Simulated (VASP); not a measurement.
# ZrPbO3 (Pm-3m) in VASP: vibrations by perturbation theory with PBEsol

Aim: the vibrations by perturbation theory of ZrPbO3 with PBEsol.

All numbers are computed with VASP 6.6.1; they aren't measurements. Logs are shortened: lines on timing, memory, paths and dates and some standing lists are left out, and cuts for length are marked.

## 1. The cell of the first run

The structure is cubic, space group Pm-3m (No. 221). The conventional cell has a = 4.141 Å, b = 4.141 Å, c = 4.141 Å, α = 90.00°, β = 90.00°, γ = 90.00°. Zr (site symmetry m-3m) has 6 O at 2.07 Å within 2.7 Å. Within 3.9 Å of Pb (site symmetry m-3m) lie 12 O at 2.93 Å and 8 Zr at 3.59 Å. Within 2.7 Å of O (site symmetry 4/mmm) lie 2 Zr at 2.07 Å.

## 2. Vibrations by perturbation theory, PBEsol

File INCAR:

```
PREC = Accurate
ENCUT = 520
EDIFF = 1E-8
ISMEAR = 0
SIGMA = 0.05
LREAL = F
LASPH = T
NELM = 60
ALGO = Normal
ISIF = 2
LWAVE = F
LCHARG = F
GGA = PS
NBANDS = 30
IBRION = 8
NSW = 1
```

File KPOINTS:

```
Automatic mesh
0
Gamma
  8 8 8
```

File POSCAR:

```
ZrPbO3
1.0
    4.1412871314      0.0000000000      0.0000000000
    0.0000000000      4.1412871314      0.0000000000
    0.0000000000      0.0000000000      4.1412871314
Zr Pb O
1 1 3
Direct
    0.0000000000      0.0000000000      0.0000000000
    0.5000000000      0.5000000000      0.5000000000
    0.5000000000      0.0000000000      0.0000000000
    0.0000000000      0.0000000000      0.5000000000
    0.0000000000      0.5000000000      0.0000000000
```

Potentials or basis: VASP PAW PBE potentials, release 64 (Zr_sv, Pb_d, O).

Command:

```
$ cat potpaw_PBE.64/Zr_sv/POTCAR potpaw_PBE.64/Pb_d/POTCAR potpaw_PBE.64/O/POTCAR > POTCAR
$ mpirun -np 1 vasp_std > vasp.out
```

OUTCAR:

```text
PREC = Accurate
   ENCUT = 520
   EDIFF = 1E-8
   ISMEAR = 0
   LREAL = F
   LASPH = T
   NELM = 60
   ISIF = 2
   GGA = PS
   IBRION = 8
   NSW = 1

 ion  position               nearest neighbor table
   1  0.000  0.000  0.000-   3 2.07   4 2.07   5 2.07   4 2.07   5 2.07   3 2.07   2 3.59   2 3.59
                             2 3.59   2 3.59   2 3.59   2 3.59   2 3.59   2 3.59
   2  0.500  0.500  0.500-   3 2.93   4 2.93   5 2.93   3 2.93   5 2.93   3 2.93   4 2.93   3 2.93
                             4 2.93   5 2.93   5 2.93   4 2.93   1 3.59   1 3.59   1 3.59   1 3.59
   3  0.500  0.000  0.000-   1 2.07   1 2.07   2 2.93   2 2.93   2 2.93   2 2.93
   4  0.000  0.000  0.500-   1 2.07   1 2.07   2 2.93   2 2.93   2 2.93   2 2.93
   5  0.000  0.500  0.000-   1 2.07   1 2.07   2 2.93   2 2.93   2 2.93   2 2.93

  LATTYP: Found a simple cubic cell.
 ALAT       =     4.1412871314

  Lattice vectors:

 A1 = (   4.1412871314,   0.0000000000,   0.0000000000)
 A2 = (   0.0000000000,   4.1412871314,   0.0000000000)
 A3 = (   0.0000000000,   0.0000000000,   4.1412871314)

Analysis of symmetry for initial positions (statically):
=====================================================================
 Subroutine PRICEL returns:
 Original cell was already a primitive cell.

 Routine SETGRP: Setting up the symmetry group for a
 simple cubic supercell.

 Subroutine GETGRP returns: Found 48 space group operations
 (whereof 48 operations were pure point group operations)
 out of a pool of 48 trial point group operations.

The static configuration has the point symmetry O_h .

Analysis of symmetry for dynamics (positions and initial velocities):
=====================================================================
 Subroutine PRICEL returns:
[... 1017 lines left out ...]
------------------------ aborting loop because EDIFF is reached ----------------------------------------

 INTERNAL STRAIN TENSOR  FOR ION    3  DIRECTION 2   (eV/Angst):
 -----------------------------------------------------------------------------
     0.01633  0.00000  0.00000
     0.00000 -0.02929  0.00000
     0.00000  0.00000 -0.03090

 INTERNAL STRAIN TENSOR FOR ION    5 for displacements in x,y,z  (eV/Angst):
          X           Y           Z          XY          YZ          ZX
  --------------------------------------------------------------------------------
  x     0.00000     0.00000     0.00000     0.00000     0.00000     0.00000
  y     0.00000     0.00000     0.00000     0.00000     0.00000     0.00000
  z     0.00000     0.00000     0.00000     0.00000     0.00000     0.00000

 SECOND DERIVATIVES (NOT SYMMETRIZED)
 ------------------------------------
               1X          1Y          1Z          2X          2Y          2Z          3X          3Y          3Z          4X          4Y          4Z          5X          5Y          5Z
  1X    -9.866995   -0.000000   -0.000000    2.354573    0.000000    0.000000    8.693682   -0.000000   -0.000000   -0.590630   -0.000000    0.000000   -0.590630   -0.000000    0.000000
  1Y    -0.000000   -9.866995   -0.000000    0.000000    2.354573   -0.000000    0.000000   -0.590630   -0.000000    0.000000   -0.590630   -0.000000   -0.000000    8.693682   -0.000000
  1Z    -0.000000   -0.000000   -9.866995    0.000000    0.000000    2.354573    0.000000    0.000000   -0.590630    0.000000   -0.000000    8.693682    0.000000    0.000000   -0.590630
  2X     2.342797   -0.000000   -0.000000    0.777471   -0.000000   -0.000000    0.723932    0.000000   -0.000000   -1.922100    0.000000   -0.000000   -1.922100    0.000000   -0.000000
  2Y    -0.000000    2.342797   -0.000000   -0.000000    0.777471   -0.000000    0.000000   -1.922100   -0.000000    0.000000   -1.922100   -0.000000   -0.000000    0.723932   -0.000000
  2Z    -0.000000   -0.000000    2.342797   -0.000000   -0.000000    0.777471   -0.000000   -0.000000   -1.922100   -0.000000   -0.000000    0.723932   -0.000000   -0.000000   -1.922100
  3X     8.645346    0.000000   -0.000000    0.739398   -0.000000   -0.000000  -16.148486   -0.000000    0.000000    3.381871    0.000000   -0.000000    3.381871   -0.000000    0.000000
  3Y     0.000000   -0.601228    0.000000    0.000000   -1.912034    0.000000    0.000000   -0.568389    0.000000    0.000000   -0.297366    0.000000    0.000000    3.379017    0.000000
  3Z     0.000000    0.000000   -0.601228    0.000000    0.000000   -1.912034    0.000000    0.000000   -0.568389    0.000000    0.000000    3.379017    0.000000    0.000000   -0.297366
  4X    -0.601228    0.000000    0.000000   -1.912034    0.000000    0.000000    3.379017    0.000000    0.000000   -0.568389    0.000000    0.000000   -0.297366    0.000000    0.000000
  4Y     0.000000   -0.601228    0.000000    0.000000   -1.912034    0.000000    0.000000   -0.297366    0.000000    0.000000   -0.568389    0.000000    0.000000    3.379017    0.000000
  4Z     0.000000   -0.000000    8.645346    0.000000   -0.000000    0.739398   -0.000000    0.000000    3.381871    0.000000    0.000000  -16.148486    0.000000   -0.000000    3.381871
  5X    -0.601228    0.000000    0.000000   -1.912034    0.000000    0.000000    3.379017    0.000000    0.000000   -0.297366    0.000000    0.000000   -0.568389    0.000000    0.000000
  5Y     0.000000    8.645346   -0.000000   -0.000000    0.739398    0.000000   -0.000000    3.381871    0.000000    0.000000    3.381871   -0.000000   -0.000000  -16.148486    0.000000
  5Z     0.000000    0.000000   -0.601228    0.000000    0.000000   -1.912034    0.000000    0.000000   -0.297366    0.000000    0.000000    3.379017    0.000000    0.000000   -0.568389

 Eigenvectors and eigenvalues of the dynamical matrix
 ----------------------------------------------------

   1 f  =   16.721292 THz   105.062976 2PiTHz  557.762260 cm-1    69.153676 meV
             X         Y         Z           dx          dy          dz
      0.000000  0.000000  0.000000    -0.000164   -0.071018   -0.199195
      2.070644  2.070644  2.070644    -0.000014   -0.006066   -0.017015
      2.070644  0.000000  0.000000     0.000729   -0.062468   -0.175213
      0.000000  0.000000  2.070644    -0.000144   -0.062468    0.886486
      0.000000  2.070644  0.000000    -0.000144    0.316055   -0.175213
[... 105 lines left out ...]
  15 f/i=    4.008464 THz    25.185920 2PiTHz  133.707957 cm-1    16.577666 meV
             X         Y         Z           dx          dy          dz
      0.000000  0.000000  0.000000    -0.175309    0.047013   -0.008322
      2.070644  2.070644  2.070644     0.489463   -0.131260    0.023234
      2.070644  0.000000  0.000000    -0.246491    0.146869   -0.025997
      0.000000  0.000000  2.070644    -0.547671    0.146869   -0.011700
      0.000000  2.070644  0.000000    -0.547671    0.066102   -0.025997

--------------------------------------------------------------------------------------------------------

 ELASTIC MODULI CONTR FROM IONIC RELAXATION (kBar)
 Direction    XX          YY          ZZ          XY          YZ          ZX
 --------------------------------------------------------------------------------
 XX           0.0000      0.0000      0.0000      0.0000      0.0000      0.0000
 YY           0.0000      0.0000      0.0000      0.0000      0.0000      0.0000
 ZZ           0.0000      0.0000      0.0000      0.0000      0.0000      0.0000
 XY           0.0000      0.0000      0.0000      0.0000      0.0000      0.0000
 YZ           0.0000      0.0000      0.0000      0.0000      0.0000      0.0000
 ZX           0.0000      0.0000      0.0000      0.0000      0.0000      0.0000
 --------------------------------------------------------------------------------
```

It took 19 min on 1 thread of AMD EPYC 7R13 (Zen 3), shared host; peak memory 0.61 GiB.

What came out:

```
Highest phonon frequency at Γ, LO-TO splitting left out : 558 cm⁻¹
Most unstable mode                                      : 134i cm⁻¹
```

Phonon frequencies in cm⁻¹ (negative: imaginary):
```csv
q point,frequencies
"(0.000, 0.000, 0.000)",-134 -134 -134 0 0 0 68 68 68 156 156 156 558 558 558
```

Caveat: some modes are imaginary; spin-orbit coupling is left out, which moves the levels of the heavy elements.
